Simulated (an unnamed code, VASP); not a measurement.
**IrO2 in two plane-wave programs**

Aim: how closely do two programs agree when they are given the same cell, functional and k mesh? The cell is taken from a series of runs on this material, whose earlier steps may have relaxed, scaled, displaced or heated it; both programs get it as it stands.

Main program and level: unnamed code; plane waves, with VASP 6.6.1 beside it; single point at PBE.

## (1) Set-up

It takes space group P4_2/mnm (No. 136, tetragonal). Conventional cell: a = 4.505 Å, b = 4.505 Å, c = 3.159 Å, α = 90.00°, β = 90.00°, γ = 90.00°. Nearest to Ir lie 6 O at 1.96 to 2.00 Å. Nearest to O lie 3 Ir at 1.96 to 2.00 Å. Farther neighbours and most contacts between anions are not listed.

## (2) the unnamed code: single point, PBE

The unnamed code runs on its default PAW (the set named soft_2) files.

A single point gives forces, pressure and levels at one fixed geometry, so differences don't come from the geometry; what else differs is listed under the comparison.

input.yaml reads:

```yaml
crystal:
  lattice:
    - [4.5051, 0.0, 0.0]
    - [0.0, 4.5051, 0.0]
    - [0.0, 0.0, 3.1586]
  atoms:
    - { symbol: Ir, position: [0.5, 0.5, 0.5] }
    - { symbol: Ir, position: [0.0, 0.0, 0.0] }
    - { symbol: O, position: [0.8077, 0.1923, 0.5] }
    - { symbol: O, position: [0.6923, 0.6923, 0.0] }
    - { symbol: O, position: [0.1923, 0.8077, 0.5] }
    - { symbol: O, position: [0.3077, 0.3077, 0.0] }
kpoints:
  mp_grid: { grid: [5, 5, 8] }
  band_path:
    path:
      - [[0.0, 0.0, 0.0], [0.0, 0.5, 0.0], [0.5, 0.5, 0.0], [0.0, 0.0, 0.0], [0.0, 0.0, 0.5], [0.0, 0.5, 0.5], [0.5, 0.5, 0.5], [0.0, 0.0, 0.5]]
      - [[0.0, 0.5, 0.0], [0.0, 0.5, 0.5]]
      - [[0.5, 0.5, 0.0], [0.5, 0.5, 0.5]]
    npoints: 5
scf:
  occupations: { method: fermi_dirac, width: 0.05 }
  n_extra_bands: 10
hamiltonian:
  xc: pbe
  pseudopotentials: { kind: paw }
output:
  forces: true
  stress: true
  populations: true
  write_bands: true
```

Started as:

```bash
$ dft run input.yaml --threads 4 --pin off --max-ram 8192MiB --backend cpu --events-out ev --progress --plain --runs-dir out
```

Numbers of over 12 decimals in the logs are rounded to 6 here.

Output:

```text
scf.n_extra_bands = 10 over 29 filled bands (N_el = 58.0): the run solves 39 bands
Engine: dft, x86_64-unknown-linux-gnu
Pseudopotentials: kind: paw
Pseudopotential: Ir, paw, valence charge 17, recommended cutoff 420 eV (normal), Ir.paw
Pseudopotential: O, paw, valence charge 6, recommended cutoff 420 eV (normal), O.paw
Functional definition: PBE
  parameter kappa = 0.804
  parameter beta = 0.066725
  exchange = pbe_x(kappa = kappa, mu = beta*pi^2/3)
  correlation = pbe_c(beta = beta)
Crystal: 6 atoms, lattice volume = 64.107 Å³
Basis set: ecut = 420 eV, 1243 PW (Γ), exchange–correlation on 64×64×48 points (8 copies of the dense FFT grid, shifted against one another)
Bands: 39, of which v1, the nominal top of the filled ones, is band 29 counted from 1 (28 counted from 0)
Symmetry: 16 space group operations
Space group: P42/mnm (ITA 136), of the structure as read, at distance tolerance 4.0e-5 Å
k-points: 30 of 200
Non-local potential: Ir, projectors of the file, l = 0: 3, l = 1: 2, l = 2: 2, l = 3: 1
Non-local potential: O, projectors of the file, l = 0: 2, l = 1: 2, l = 2: 1
PAW form: soft (Blöchl's): semilocal exchange-correlation on the pseudo side does not see the compensation charge
PAW one-centre angular grid: Ir, 590 points (default); XC on 64 Gauss nodes
PAW one-centre angular grid: O, 110 points (default); XC on 64 Gauss nodes
Initial density: superposition of atomic densities (neutral atoms: chi_scale 0, normalization atom), corrected by the library's trained network
Initial wavefunctions: pseudopotential atomic-orbital guess
Functional: x = pbe(κ = 0.804, μ = 0.219515), c = pbe(β = 0.066725)
SCF iter   1: F=—  HF=-26135.238148 eV  |F-HF|=—  |Δ(HF+E_count)|=         —  Δρ=3.43e-3  dr2=4.91e-3  ethr=1.77e-3  ⟨swp⟩=5.8  Hψ=4420  notcnv=0  defer=14
preconditioner: auto → LDOS  [metal: Δε(μ)=0.033 eV  Ē_g=13.955 eV  σ=0.050 eV  W_gap=0.16  n_scr=18 (ndim 8)  ℏωp=30.1 eV  f_vac=0.033  D(μ)=3.71/eV (n_scr^D=38)  β→1.0]
SCF iter   2: F=—  HF=-26135.240642 eV  |F-HF|=—  |Δ(HF+E_count)|=   2.49e-3  Δρ=1.52e-3  dr2=5.54e-4  ethr=8.47e-6  ⟨swp⟩=2.3  Hψ=2141  notcnv=0  defer=104
SCF iter   3: F=—  HF=-26135.240634 eV  |F-HF|=—  |Δ(HF+E_count)|=   7.83e-6  Δρ=7.32e-4  dr2=3.67e-4  ethr=9.55e-7  ⟨swp⟩=2.5  Hψ=1922  notcnv=0  defer=104
SCF iter   4: F=—  HF=-26135.240561 eV  |F-HF|=—  |Δ(HF+E_count)|=   7.31e-5  Δρ=2.35e-4  dr2=1.72e-5  ethr=6.33e-7  ⟨swp⟩=2.5  Hψ=1577  notcnv=0  defer=104
SCF iter   5: F=—  HF=-26135.240460 eV  |F-HF|=—  |Δ(HF+E_count)|=   1.01e-4  Δρ=6.60e-5  dr2=1.93e-6  ethr=2.97e-8  ⟨swp⟩=2.5  Hψ=1762  notcnv=0  defer=104
SCF iter   6: F=-26135.240460 eV  HF=-26135.240460 eV  |F-HF|=1.94e-8  |Δ(HF+E_count)|=   3.24e-7  Δρ=1.01e-5  dr2=4.22e-8  ethr=1.72e-10  ⟨swp⟩=7.6  Hψ=5611  notcnv=0
SCF 1 converged in 6 iterations: F = -26135.240460 eV  dr2 = 4.22e-8
  greatest PAW one-centre occupation: 1.000 electrons in one spin orbital (limit 2), on the Ir atom at site 1 (counted from 0), in its partial waves of l = 0
NSCF: frozen V_eff on 48 k-points
SCF converged after 6 iterations
Free energy (F): -26135.240460 eV
Harris-Foulkes:  -26135.240460 eV  (|F-HF|=1.94e-8)
Internal energy: -26135.210853 eV  (E = F + TS)
E sigma→0 (E₀):  -26135.225656 eV
Entropy (-TS):   -0.029607 eV (-4.935 meV/atom)
Fermi energy:    14.471985 eV
--- Per-component energies (eV) ---
  E_band       = -459.036494
  E_kinetic    = 1941.790471
  E_local      = -4461.848566  (includes V_loc(G=0)·N_el)
  E_nonlocal   = 339.133854
  E_hartree    = 1648.377186
  E_xc         = -825.491953
  E_vxc        = -969.551305  (∫ρ·V_xc dr)
  E_paw        = -19078.650905  (= ΣΔE_a)
  E_vpaw       = -605.323118  (= ΣTr[D̂ρ^β])
  E_aug_tail   = 0.010022  (compensation charges beyond the density's cutoff)
  E_ewald      = -5698.530962
  E_smearing   = -0.029607  (= −TS)
  E_closure    = -0.000000  (closes the sum)
  Σ components = -26135.240460   (vs F -26135.240460, Δ=0.00e0)
--- Forces (eV/Å), atoms counted from 1 ---
  atom   1  Ir     0.00000000     0.00000000     0.00000000
  atom   2  Ir     0.00000000    -0.00000000     0.00000000
  atom   3  O      0.07146215    -0.07146215     0.00000000
  atom   4  O     -0.07146215    -0.07146215     0.00000000
  atom   5  O     -0.07146215     0.07146215     0.00000000
  atom   6  O      0.07146215     0.07146215     0.00000000
  max |Σ_I F_I| component: 1.39e-17 eV/Å
--- Stress (GPa, compression-positive) ---
        4.729127       0.000000       0.000000
        0.000000       4.729127       0.000000
        0.000000       0.000000       5.680505
  P = ⅓ Tr σ = 5.0463 GPa (50.463 kbar)
--- Band table (eV; the first three rows and the last of 30) ---
  k-point 0: bands = [... 25 lower, 12.0589, 12.0991, 12.1303, 12.2358, 15.2663, 15.7030, 18.6261, 18.6261, ... 6 higher]
  k-point 1: bands = [... 25 lower, 12.3841, 12.3915, 12.8518, 12.8518, 15.5427, 15.6255, 18.2250, 18.2250, ... 6 higher]
  k-point 2: bands = [... 25 lower, 12.5652, 12.8279, 13.7541, 13.7541, 15.0983, 16.3722, 17.5117, 17.5117, ... 6 higher]
  k-point 29: bands = [... 25 lower, 12.6728, 12.6911, 13.2820, 13.9283, 14.5030, 16.1819, 16.7521, 17.7655, ... 6 higher]
--- Löwdin populations: 6 sites ---
  site symbol       q [e]
     0     Ir     15.5847
     1     Ir     15.5847
     2      O      6.6493
     3      O      6.6493
     4      O      6.6493
     5      O      6.6493
  spilling = 0.004021 (of n_electrons = 58.000000)
```

The job ended after 1.6 s (4 threads of AMD EPYC 7B13 (Zen 3), shared host; peak memory 0.45 GiB).

## (3) VASP: single point, PBE

The same cell, functional, mesh and smearing now go to VASP, with its own data sets and cutoff.

Lines of VASP's logs that name or quote its potential files are left out.

INCAR reads:

```
SYSTEM = IrO2
PREC = Accurate
ENCUT = 520
EDIFF = 1E-06
NELM = 100
ISMEAR = -1
SIGMA = 0.05
LREAL = .FALSE.
ALGO = Normal
GGA = PE
NBANDS = 27
LASPH = .TRUE.
LORBIT = 11
LWAVE = .FALSE.
LCHARG = .FALSE.
KPAR = 2
ISIF = 2
```

POSCAR reads:

```
IrO2
1.0
    4.5051000000      0.0000000000      0.0000000000
    0.0000000000      4.5051000000      0.0000000000
    0.0000000000      0.0000000000      3.1586000000
Ir O
2 4
Direct
    0.5000000000      0.5000000000      0.5000000000
    0.0000000000      0.0000000000      0.0000000000
    0.8077000000      0.1923000000      0.5000000000
    0.6923000000      0.6923000000      0.0000000000
    0.1923000000      0.8077000000      0.5000000000
    0.3077000000      0.3077000000      0.0000000000
```

KPOINTS reads:

```
Automatic mesh
0
Gamma
5 5 8
0 0 0
```

Potentials, in the order of the species: Ir and O (PBE family, release 64).

Started as:

```bash
$ mpirun -np 2 vasp_std
```

Output:

```text
[banner, memory and clock lines left out]
running    2 mpi-ranks, on    1 nodes
 distrk:  each k-point on    1 cores,    2 groups
 distr:  one band on    1 cores,    1 groups

 POSCAR found type information on POSCAR IrO
 POSCAR found :  2 types and       6 ions
 LDA part: xc-table for (Slater+PW92), standard interpolation
 POSCAR, INCAR and KPOINTS ok, starting setup
 FFT: planning ... GRIDC
 FFT: planning ... GRID_SOFT
 FFT: planning ... GRID
 WAVECAR not read
 entering main loop
       N       E                     dE             d eps       ncg     rms          rms(c)
DAV:   1     0.465984672277E+03    0.46598E+03   -0.21563E+04  1620   0.155E+03
DAV:   2     0.345977796198E+01   -0.46252E+03   -0.44656E+03  1649   0.445E+02
DAV:   3    -0.480683172583E+02   -0.51528E+02   -0.49555E+02  2158   0.151E+02
DAV:   4    -0.501224672068E+02   -0.20541E+01   -0.20377E+01  1918   0.300E+01
DAV:   5    -0.501726009963E+02   -0.50134E-01   -0.50109E-01  2104   0.463E+00    0.480E+01
DAV:   6    -0.429879233298E+02    0.71847E+01   -0.37507E+01  2418   0.588E+01    0.215E+01
DAV:   7    -0.423425161554E+02    0.64541E+00   -0.49098E+00  2433   0.284E+01    0.150E+01
DAV:   8    -0.422356843745E+02    0.10683E+00   -0.55686E-01  2495   0.885E+00    0.654E-01
DAV:   9    -0.422319833373E+02    0.37010E-02   -0.33481E-02  1719   0.140E+00    0.374E-01
DAV:  10    -0.422302514130E+02    0.17319E-02   -0.90549E-03  2003   0.106E+00    0.317E-01
DAV:  11    -0.422301430661E+02    0.10835E-03   -0.75977E-04  2302   0.239E-01    0.821E-02
DAV:  12    -0.422301413269E+02    0.17392E-05   -0.10742E-04  1844   0.837E-02    0.866E-03
DAV:  13    -0.422301414692E+02   -0.14232E-06   -0.69864E-06  2319   0.307E-02
   1 F= -.42230141E+02 E0= -.42215274E+02  d E =-.297346E-01
```

Parts of OUTCAR (step 3):

```text
ion  position               nearest neighbor table
   1  0.500  0.500  0.500-   3 1.96   5 1.96   4 2.00   6 2.00   4 2.00   6 2.00
   2  0.000  0.000  0.000-   4 1.96   6 1.96   5 2.00   3 2.00   3 2.00   5 2.00
   3  0.808  0.192  0.500-   1 1.96   2 2.00   2 2.00
   4  0.692  0.692  0.000-   2 1.96   1 2.00   1 2.00
   5  0.192  0.808  0.500-   1 1.96   2 2.00   2 2.00
   6  0.308  0.308  0.000-   2 1.96   1 2.00   1 2.00

  LATTYP: Found a simple tetragonal cell.
 ALAT       =     4.5051000000
 C/A-ratio  =     0.7011165124

 Subroutine GETGRP returns: Found 16 space group operations
 (whereof  8 operations were pure point group operations)

The static configuration has the point symmetry D_2h.
 The point group associated with its full space group is D_4h.

 Found     30 irreducible k-points:

   k-points           NKPTS =     30   k-points in BZ     NKDIM =     30   number of bands    NBANDS=     27

   dimension x,y,z NGX =    36 NGY =   36 NGZ =   24
   dimension x,y,z NGXF=    72 NGYF=   72 NGZF=   48

   ENCUT  =  520.0 eV  38.22 Ry    6.18 a.u.   8.38  8.38  5.87*2*pi/ulx,y,z

   NELECT =      42.0000    total number of electrons

 k-points in reciprocal lattice and weights: Automatic mesh
   0.00000000  0.00000000  0.00000000       0.005
   0.20000000  0.00000000  0.00000000       0.020
   0.40000000  0.00000000  0.00000000       0.020
   0.20000000  0.20000000  0.00000000       0.020
   0.40000000  0.20000000  0.00000000       0.040
   0.40000000  0.40000000  0.00000000       0.020
   0.00000000  0.00000000  0.12500000       0.010
   0.20000000  0.00000000  0.12500000       0.040
   0.40000000  0.00000000  0.12500000       0.040
[...]
0.40000000  0.20000000  0.50000000       0.040
   0.40000000  0.40000000  0.50000000       0.020

 average (electrostatic) potential at core
       1 -53.5121       2 -53.5121       3 -70.5999       4 -70.5999       5 -70.5999
       6 -70.5999

 E-fermi :   6.1951

 k-point     1 :       0.0000    0.0000    0.0000
  band No.  band energies     occupation
    ...
     17       3.7605      2.00000
     18       3.7605      2.00000
     19       3.8090      2.00000
     20       3.8899      2.00000
     21       3.9462      2.00000
     22       6.9340      0.00000
     23       7.4167      0.00000
     24      10.3170      0.00000
     25      10.3170      0.00000
     26      10.4042      0.00000
    ...

 k-point     2 :       0.2000    0.0000    0.0000
  band No.  band energies     occupation
    ...
     17       3.9553      2.00000
     18       4.1101      2.00000
     19       4.3490      2.00000
     20       4.3552      2.00000
     21       4.4793      2.00000
     22       7.0886      0.00000
     23       7.6122      0.00000
     24      10.0941      0.00000
     25      10.1471      0.00000
     26      11.0757      0.00000
    ...

 k-point     3 :       0.4000    0.0000    0.0000
  band No.  band energies     occupation
    ...
     17       4.3873      2.00000
     18       4.5530      2.00000
     19       4.7284      2.00000
     20       4.9004      2.00000
     21       5.4104      2.00000
     22       6.3315      0.12260
     23       9.0434      0.00000
     24       9.7521      0.00000
     25       9.8117      0.00000
     26      10.4870      0.00000
    ...

  Total        2.7755466      2.7755466      3.4974838      0.0000000      0.0000000      0.0000000
  in kB       69.3674308     69.3674308     87.4103355      0.0000000      0.0000000      0.0000000
  external PRESSURE =      75.3817323 kB  Pullay stress =       0.0000000 kB

  energy-cutoff  :      520.00
  volume of cell :       64.11
      direct lattice vectors                 reciprocal lattice vectors
     4.505100000  0.000000000  0.000000000     0.221970655  0.000000000  0.000000000
     0.000000000  4.505100000  0.000000000     0.000000000  0.221970655  0.000000000
     0.000000000  0.000000000  3.158600000     0.000000000  0.000000000  0.316595960

 POSITION                                       TOTAL-FORCE (eV/Angst)
 -----------------------------------------------------------------------------------
      2.25255      2.25255      1.57930        -0.000000     -0.000000      0.000000
      0.00000      0.00000      0.00000        -0.000000     -0.000000      0.000000
      3.63877      0.86633      1.57930         0.071202     -0.071202      0.000000
      3.11888      3.11888      0.00000        -0.071202     -0.071202      0.000000
      0.86633      3.63877      1.57930        -0.071202      0.071202     -0.000000
      1.38622      1.38622      0.00000         0.071202      0.071202     -0.000000
 -----------------------------------------------------------------------------------
    total drift:                                0.000000     -0.000000     -0.000000

  FREE ENERGIE OF THE ION-ELECTRON SYSTEM (eV)
  ---------------------------------------------------
  free  energy   TOTEN  =       -42.2301414692 eV

  energy  without entropy=      -42.2004068638  energy(sigma->0) =      -42.21527417

 total charge
# of ion       s       p       d       tot
------------------------------------------
    1        0.625   0.832   6.882   8.339
    2        0.625   0.832   6.882   8.339
    3        1.554   3.458   0.000   5.012
    4        1.554   3.458   0.000   5.012
    5        1.554   3.458   0.000   5.012
    6        1.554   3.458   0.000   5.012
--------------------------------------------------
tot          7.464  15.496  13.765  36.725

[... 3 further parts left out ...]
```

This run has no spin polarisation, so a moment on Ir, if there is one, isn't seen. The k-mesh is coarse for a metal.

## (4) Side by side

Known differences besides the potentials themselves: the data sets hold 58 valence electrons in the unnamed code (default PAW (the set named soft_2) files) and 42 in VASP; the cutoff is 420 eV in the unnamed code and 520 eV in VASP. Total energies have different zeros and are not compared.

The two programs side by side:

```
      quantity  unnamed  VASP  difference
pressure (GPa)    5.05  7.54       -2.49
```

Forces (eV/Å; atoms numbered as in POSCAR):

```
atom        unnamed x, y, z           VASP x, y, z
 Ir1    0.000, 0.000, 0.000    0.000, 0.000, 0.000
 Ir2    0.000, 0.000, 0.000    0.000, 0.000, 0.000
  O3   0.071, -0.071, 0.000   0.071, -0.071, 0.000
  O4  -0.071, -0.071, 0.000  -0.071, -0.071, 0.000
  O5   -0.071, 0.071, 0.000   -0.071, 0.071, 0.000
  O6    0.071, 0.071, 0.000    0.071, 0.071, 0.000
```

The forces differ by 0.2 meV/Å r.m.s., which is 0.4 % of the r.m.s. force of 0.05 eV/Å (both taken over all components).

## (5) Other set-ups

Further runs change the set-up of one program: the unnamed code's method, potentials or start, or VASP's data sets, cutoff or form of LDA. The table gives the unnamed code less VASP for each quantity, since a change that brings one quantity closer may part another.

```
                                                             run  r.m.s. force difference (meV/Å)  pressure (GPa)
                                                        as above                             0.17            -2.5
VASP with the data sets Ir_sv_GW and O_GW and a cutoff of 670 eV                              3.0            0.39
      VASP with the data sets Ir and O_h and a cutoff of 1230 eV                              1.0            -2.2
```

## (6) What came out

```
difference in pressure (single point, PBE) : -2.5 GPa
```

In words: The difference in pressure is -2.5 GPa (single point, PBE), beyond the 1 GPa picked in this series as the mark of a large difference. Single point, PBE, VASP with the data sets Ir_sv_GW and O_GW and a cutoff of 670 eV: r.m.s. force difference goes from 0.17 to 3.0 meV/Å; the difference in pressure goes from -2.5 to 0.39 GPa. Single point, PBE, VASP with the data sets Ir and O_h and a cutoff of 1230 eV: r.m.s. force difference goes from 0.17 to 1.0 meV/Å. Such differences can come from data sets, numerical settings and the points named under the comparisons, not from the functional's error against experiment.

[Lines on the potential files, build, host, timing and source positions are cut from VASP's logs without a mark.]

[Logs are printed without paths, hosts, clocks, repeated set-up lines and the standing remarks that a program may print on its own settings, such as how far it seeks lower states.]

[Hosts, paths, dates, database ids (printed as entryN), source tags and the programs' standing remarks are cut or masked in the printed files.]
